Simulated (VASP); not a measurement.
# HfCo (Pm-3m) in VASP: settings compared

Aim: see how the results for HfCo move with the level of theory and the settings. Levels: PBEsol, LDA, BLYP+D3(BJ). Tasks: relaxation of cell and atoms.

Program: VASP 6.6.1. These are calculated values, not measurements. Logs are shortened: lines on timing, memory, paths and dates and some standing lists are left out, and cuts for length are marked.

## 1. The crystal as given

Symmetry: Pm-3m, No. 221, cubic system. The conventional cell has a = 3.164 Å, b = 3.164 Å, c = 3.164 Å, α = 90.00°, β = 90.00°, γ = 90.00°. Hf (site symmetry m-3m) is surrounded by 8 Co at 2.74 Å. Co (site symmetry m-3m) is surrounded by 8 Hf at 2.74 Å.

## 2. Relaxation of cell and atoms, PBEsol, collinear spin, typed start

File INCAR:

```
PREC = Accurate ; ENCUT = 600
EDIFF = 1E-7 ; ISMEAR = -1
SIGMA = 0.1 ; LREAL = False
LASPH = True ; NELM = 150
ALGO = Normal ; ISIF = 3
LWAVE = False ; LCHARG = False
ISPIN = 2 ; MAGMOM = 0 2.5
LORBIT = 11 ; LMAXMIX = 4
GGA = PS ; IBRION = 2
NSW = 80 ; EDIFFG = -0.01
```

File KPOINTS:

```
regular mesh
0
Gamma
  9 9 9
```

File POSCAR:

```
HfCo
1.0
    3.1640000000      0.0000000000      0.0000000000
    0.0000000000      3.1640000000      0.0000000000
    0.0000000000      0.0000000000      3.1640000000
Hf Co
1 1
Direct
    0.5000000000      0.5000000000      0.5000000000
    0.0000000000      0.0000000000      0.0000000000
```

Potentials or basis: VASP PAW PBE potentials, release 64 (Hf_pv, Co).

Launch:

```console
> cat potpaw_PBE.64/Hf_pv/POTCAR potpaw_PBE.64/Co/POTCAR > POTCAR
> mpirun -np 1 vasp_std > vasp.out
```

OUTCAR:

```text
PREC = Accurate
   ENCUT = 600
   EDIFF = 1E-7
   ISMEAR = -1
   LREAL = False
   LASPH = True
   NELM = 150
   ISIF = 3
   ISPIN = 2
   LORBIT = 11
   GGA = PS
   IBRION = 2
   NSW = 80
   EDIFFG = -0.01

 ion  position               nearest neighbor table
   1  0.500  0.500  0.500-   2 2.74   2 2.74   2 2.74   2 2.74   2 2.74   2 2.74   2 2.74   2 2.74

   2  0.000  0.000  0.000-   1 2.74   1 2.74   1 2.74   1 2.74   1 2.74   1 2.74   1 2.74   1 2.74

  LATTYP: Found a simple cubic cell.
 ALAT       =     3.1640000000

  Lattice vectors:

 A1 = (   3.1640000000,   0.0000000000,   0.0000000000)
 A2 = (   0.0000000000,   3.1640000000,   0.0000000000)
 A3 = (   0.0000000000,   0.0000000000,   3.1640000000)

Analysis of symmetry for initial positions (statically):
=====================================================================
 Subroutine PRICEL returns:
 Original cell was already a primitive cell.

 Routine SETGRP: Setting up the symmetry group for a
 simple cubic supercell.

 Subroutine GETGRP returns: Found 48 space group operations
 (whereof 48 operations were pure point group operations)
 out of a pool of 48 trial point group operations.

The static configuration has the point symmetry O_h .

Analysis of symmetry for dynamics (positions and initial velocities):
=====================================================================
 Subroutine PRICEL returns:
 Original cell was already a primitive cell.

 Routine SETGRP: Setting up the symmetry group for a
 simple cubic supercell.

 Subroutine GETGRP returns: Found 48 space group operations
 (whereof 48 operations were pure point group operations)
 out of a pool of 48 trial point group operations.

The dynamic configuration has the point symmetry O_h .

Analysis of structural, dynamic, and magnetic symmetry:
=====================================================================
 Subroutine PRICEL returns:
 Original cell was already a primitive cell.

 Routine SETGRP: Setting up the symmetry group for a
 simple cubic supercell.

 Subroutine GETGRP returns: Found 48 space group operations
 (whereof 48 operations were pure point group operations)
 out of a pool of 48 trial point group operations.

The overall configuration has the point symmetry O_h .

 Subroutine INISYM returns: Found 48 space group operations
 (whereof 48 operations are pure point group operations),
 and found     1 'primitive' translations

----------------------------------------------------------------------------------------

                                     Primitive cell

  volume of cell :      31.6745

  direct lattice vectors                    reciprocal lattice vectors
     3.164000000  0.000000000  0.000000000     0.316055626  0.000000000  0.000000000
     0.000000000  3.164000000  0.000000000     0.000000000  0.316055626  0.000000000
     0.000000000  0.000000000  3.164000000     0.000000000  0.000000000  0.316055626

  length of vectors
     3.164000000  3.164000000  3.164000000     0.316055626  0.316055626  0.316055626

  position of ions in fractional coordinates (direct lattice)
     0.500000000  0.500000000  0.500000000
     0.000000000  0.000000000  0.000000000

  ion indices of the primitive-cell ions
   primitive index   ion index
                 1           1
                 2           2

----------------------------------------------------------------------------------------

 KPOINTS: regular mesh

Automatic generation of k-mesh.
 Grid dimensions read from file:
 generate k-points for:    9    9    9

 Generating k-lattice:

  Cartesian coordinates                     Fractional coordinates (reciprocal lattice)
     0.035117292  0.000000000  0.000000000     0.111111111  0.000000000  0.000000000
     0.000000000  0.035117292  0.000000000     0.000000000  0.111111111  0.000000000
     0.000000000  0.000000000  0.035117292     0.000000000  0.000000000  0.111111111

  Length of vectors
     0.035117292  0.035117292  0.035117292

  Shift w.r.t. Gamma in fractional coordinates (k-lattice)
     0.000000000  0.000000000  0.000000000

 Subroutine IBZKPT returns following result:
 ===========================================

 Found     35 irreducible k-points:

 Following reciprocal coordinates:
            Coordinates               Weight
  0.000000  0.000000  0.000000      1.000000
  0.111111  0.000000  0.000000      6.000000
  0.222222  0.000000  0.000000      6.000000
  0.333333  0.000000  0.000000      6.000000
  0.444444  0.000000  0.000000      6.000000
  0.111111  0.111111  0.000000     12.000000
[... 16 lines left out ...]
  0.333333  0.333333  0.111111     24.000000
  0.444444  0.333333  0.111111     48.000000
 [... further k-points ...]
   k-points           NKPTS =     35   k-points in BZ     NKDIM =     35   number of bands    NBANDS=     14
   number of dos      NEDOS =    301   number of ions     NIONS =      2
   total plane-waves  NPLWV =  21952
   dimension x,y,z NGX =    28 NGY =   28 NGZ =   28
   dimension x,y,z NGXF=    56 NGYF=   56 NGZF=   56
   ions per type =               1   1
   NGX,Y,Z   is equivalent  to a cutoff of  14.71, 14.71, 14.71 a.u.
   NGXF,Y,Z  is equivalent  to a cutoff of  29.42, 29.42, 29.42 a.u.
 SYSTEM =  unknown system
   PREC   = accura    normal or accurate (medium, high low for compatibility)
   ISTART =      0    job   : 0-new  1-cont  2-samecut
   ICHARG =      2    charge: 1-file 2-atom 10-const
   ISPIN  =      2    spin polarized calculation?
   LNONCOLLINEAR =      F non collinear calculations
   LSORBIT =      F    spin-orbit coupling
   LASPH  =      T    aspherical Exc in radial PAW
   ENCUT  =  600.0 eV  44.10 Ry    6.64 a.u.   6.32  6.32  6.32*2*pi/ulx,y,z
   NELM   =    150;   NELMIN=  2; NELMDL= -5     # of ELM steps
   EDIFF  = 0.1E-06   stopping-criterion for ELM
   LREAL  =      F    real-space projection
   EDIFFG = -.1E-01   stopping-criterion for IOM
   NSW    =     80    number of steps for IOM
   IBRION =      2    ionic relax: 0-MD 1-quasi-New 2-CG
   NFREE  =      1    steps in history (QN), initial steepest desc. (CG)
   ISIF   =      3    stress and relaxation
   ISYM   =      2    0-nonsym 1-usesym 2-fastsym
   POTIM  = 0.5000    time-step for ionic-motion
   TEBEG  =    0.0;   TEEND  =   0.0 temperature during run
   PSTRESS=    0.0 pullay stress
   NELECT =      19.0000    total number of electrons
   NUPDOWN=      -1.0000    fix difference up-down
   EMIN   =  10.00;   EMAX   =-10.00  energy-range for DOS
   EFERMI =   0.00;   METHOD = LEGACY
   ISMEAR =    -1;   SIGMA  =   0.10  broadening in eV -4-tet -1-fermi 0-gaus
   EFERMI_NEDOS =   21; number of points for ismear=-14 and -15
   IALGO  =     38    algorithm
   IMIX   =      4    mixing-type and parameters
     AMIX     =   0.40;   BMIX     =  1.00
     AMIX_MAG =   1.60;   BMIX_MAG =  1.00
  volume/ion in A,a.u.               =      15.84       106.87
  Fermi-wavevector in a.u.,A,eV,Ry     =   1.380669  2.609086 25.936061  1.906247
  Thomas-Fermi vector in A             =   2.505525
   LORBIT       =     11    0 simple, 1 ext, 2 COOP (PROOUT), +10 PAW based schemes
   GGA     = PS    functional components
   LHFCALC =     F    Hartree Fock is set to
   AEXX    =    0.0000 exact exchange contribution
   IVDW    =     0    specifies the selected vdW correction
   LEPSILON=     F    determine dielectric tensor
   LRPA    =     F    only Hartree local field effects (RPA)
 conjugate gradient relaxation of ions
 spin polarized calculation
  energy-cutoff  :      600.00
  volume of cell :       31.67
 maximum number of plane-waves:      1074
 NGX is ok and might be reduce to    28
   NGX = 13   NGY = 13   NGZ = 13

--------------------------------------- Ionic step        1  -------------------------------------------

 number of electron      19.0000002 magnetization       0.0392375

 number of electron      19.0000002 magnetization      -0.4032993

 Free energy of the ion-electron system (eV)
  ---------------------------------------------------
  ext. energy  EPLUGINS =         0.00000000
  ---------------------------------------------------
  free energy    TOTEN  =       -19.04036247 eV

  energy without entropy =      -18.97102560  energy(sigma->0) =      -19.00569403

------------------------ aborting loop because EDIFF is reached ----------------------------------------

  FORCE on cell =-STRESS in cart. coord.  units (eV):
  Direction    XX          YY          ZZ          XY          YZ          ZX
  --------------------------------------------------------------------------------------
  -------------------------------------------------------------------------------------
  Total       -1.7399074     -1.7399074     -1.7399074      0.0000000      0.0000000      0.0000000
  in kB      -88.0090395    -88.0090395    -88.0090395      0.0000000      0.0000000      0.0000000
  external PRESSURE =     -88.0090395 kB  Pullay stress =       0.0000000 kB
[... 93 lines left out ...]
  energy  without entropy=      -19.0158753169  energy(sigma->0) =      -19.05169215

--------------------------------------- Ionic step        4  -------------------------------------------

 number of electron      18.9999996 magnetization      -0.0012130

 Free energy of the ion-electron system (eV)
  ---------------------------------------------------
  ext. energy  EPLUGINS =         0.00000000
  ---------------------------------------------------
  free energy    TOTEN  =       -19.08758782 eV

  energy without entropy =      -19.01601680  energy(sigma->0) =      -19.05180231

 E-fermi :   7.4671     XC(G=0): -12.6729

 val. band max:        7.4553967523   @ k =   0.4444   0.3333   0.0000
 cond. band min:       7.5172852056   @ k =   0.4444   0.3333   0.3333
 fundamental gap:      0.0618884533
 Fermi energy:         7.4671498436

 spin component 1

 k-point     1 :       0.0000    0.0000    0.0000
  band No.  band energies     occupation
      1     -22.7277      1.00000
      2     -22.7277      1.00000
      3     -22.7277      1.00000
      4      -0.8835      1.00000
      5       3.5226      1.00000
      6       3.5226      1.00000
      7       6.0833      1.00000
      8       6.0833      1.00000
      9       6.0833      1.00000
     10       8.6708      0.00001
     11       8.6708      0.00001
     12      13.1052      0.00000
     13      13.1052      0.00000
     14      13.1052      0.00000
[... 376 lines left out ...]
  band No.  band energies     occupation
      1     -23.2074      1.00000
      2     -23.0769      1.00000
      3     -22.7085      1.00000
      4       3.0984      1.00000
      5       3.7439      1.00000
      6       5.2425      1.00000
      7       5.3438      1.00000
      8       6.0100      1.00000
      9       6.4967      0.99994
     10       7.4047      0.65123
     11       8.5133      0.00003
     12       9.3275      0.00000
     13      11.6898      0.00000
     14      12.0110      0.00000

 [... further k-points ...]

 spin component 2

 k-point     1 :       0.0000    0.0000    0.0000
  band No.  band energies     occupation
      1     -22.7277      1.00000
      2     -22.7277      1.00000
      3     -22.7277      1.00000
      4      -0.8835      1.00000
      5       3.5219      1.00000
      6       3.5219      1.00000
      7       6.0825      1.00000
      8       6.0825      1.00000
      9       6.0825      1.00000
     10       8.6699      0.00001
     11       8.6699      0.00001
     12      13.1051      0.00000
     13      13.1051      0.00000
     14      13.1051      0.00000
[... 420 lines left out ...]
  FREE ENERGIE OF THE ION-ELECTRON SYSTEM (eV)
  ---------------------------------------------------
  free  energy   TOTEN  =       -19.0875878238 eV

  energy  without entropy=      -19.0160168007  energy(sigma->0) =      -19.05180231

 reached required accuracy - stopping structural energy minimisation

 total charge

# of ion       s       p       d       tot
------------------------------------------
    1        0.410   6.541   1.622   8.573
    2        0.531   0.433   7.406   8.370
--------------------------------------------------
tot          0.941   6.974   9.029  16.944

 magnetization (x)

# of ion       s       p       d       tot
------------------------------------------
    1        0.000   0.000   0.000   0.000
    2       -0.000   0.000  -0.001  -0.002
--------------------------------------------------
tot         -0.000   0.000  -0.001  -0.001
```

It took 3.3 min on 1 thread of Intel Xeon 6975P-C, shared host; peak memory 0.21 GiB.

Results:

* Free energy: -19.0876 eV
* Relaxed volume: 14.96 Å³/atom
* Relaxed cell: a = 3.104 Å, b = 3.104 Å, c = 3.104 Å, α = 90.00°, β = 90.00°, γ = 90.00°
* Space group after relaxing (to 0.05 Å): Pm-3m (No. 221)
* Energy gained by relaxing: 23.6 meV/atom
* Ionic steps: 4
* Pressure after relaxing: 0.0 GPa
* Band gap on the k mesh: none (metal or under the smearing width)
* Net moment: 0.00 μB per cell
* Valence electrons inside the program's atomic spheres: Hf 8.57; Co 8.37

Step by step:
```tsv
step	energy change (eV)	largest force (eV/Å)	pressure (GPa)	volume (Å³)
1	0.0000	0.0000	-8.80	31.67
2	0.0431	0.0000	15.04	27.85
3	-0.0471	0.0000	-0.42	29.98
4	-0.0472	0.0000	0.04	29.92
```

Final structure:
```
Hf Co
1.0
     3.10444    0.00000    0.00000
     0.00000    3.10444    0.00000
     0.00000    0.00000    3.10444
Hf Co
1 1
Direct
  0.50000 0.50000 0.50000
  0.00000 0.00000 0.00000
```

Caveat: the starting moments collapsed, and a magnetic state may lie lower; the PAW data sets were made with another functional, which shifts forces and pressure a little.

(Part 1 of 2 ends here.)
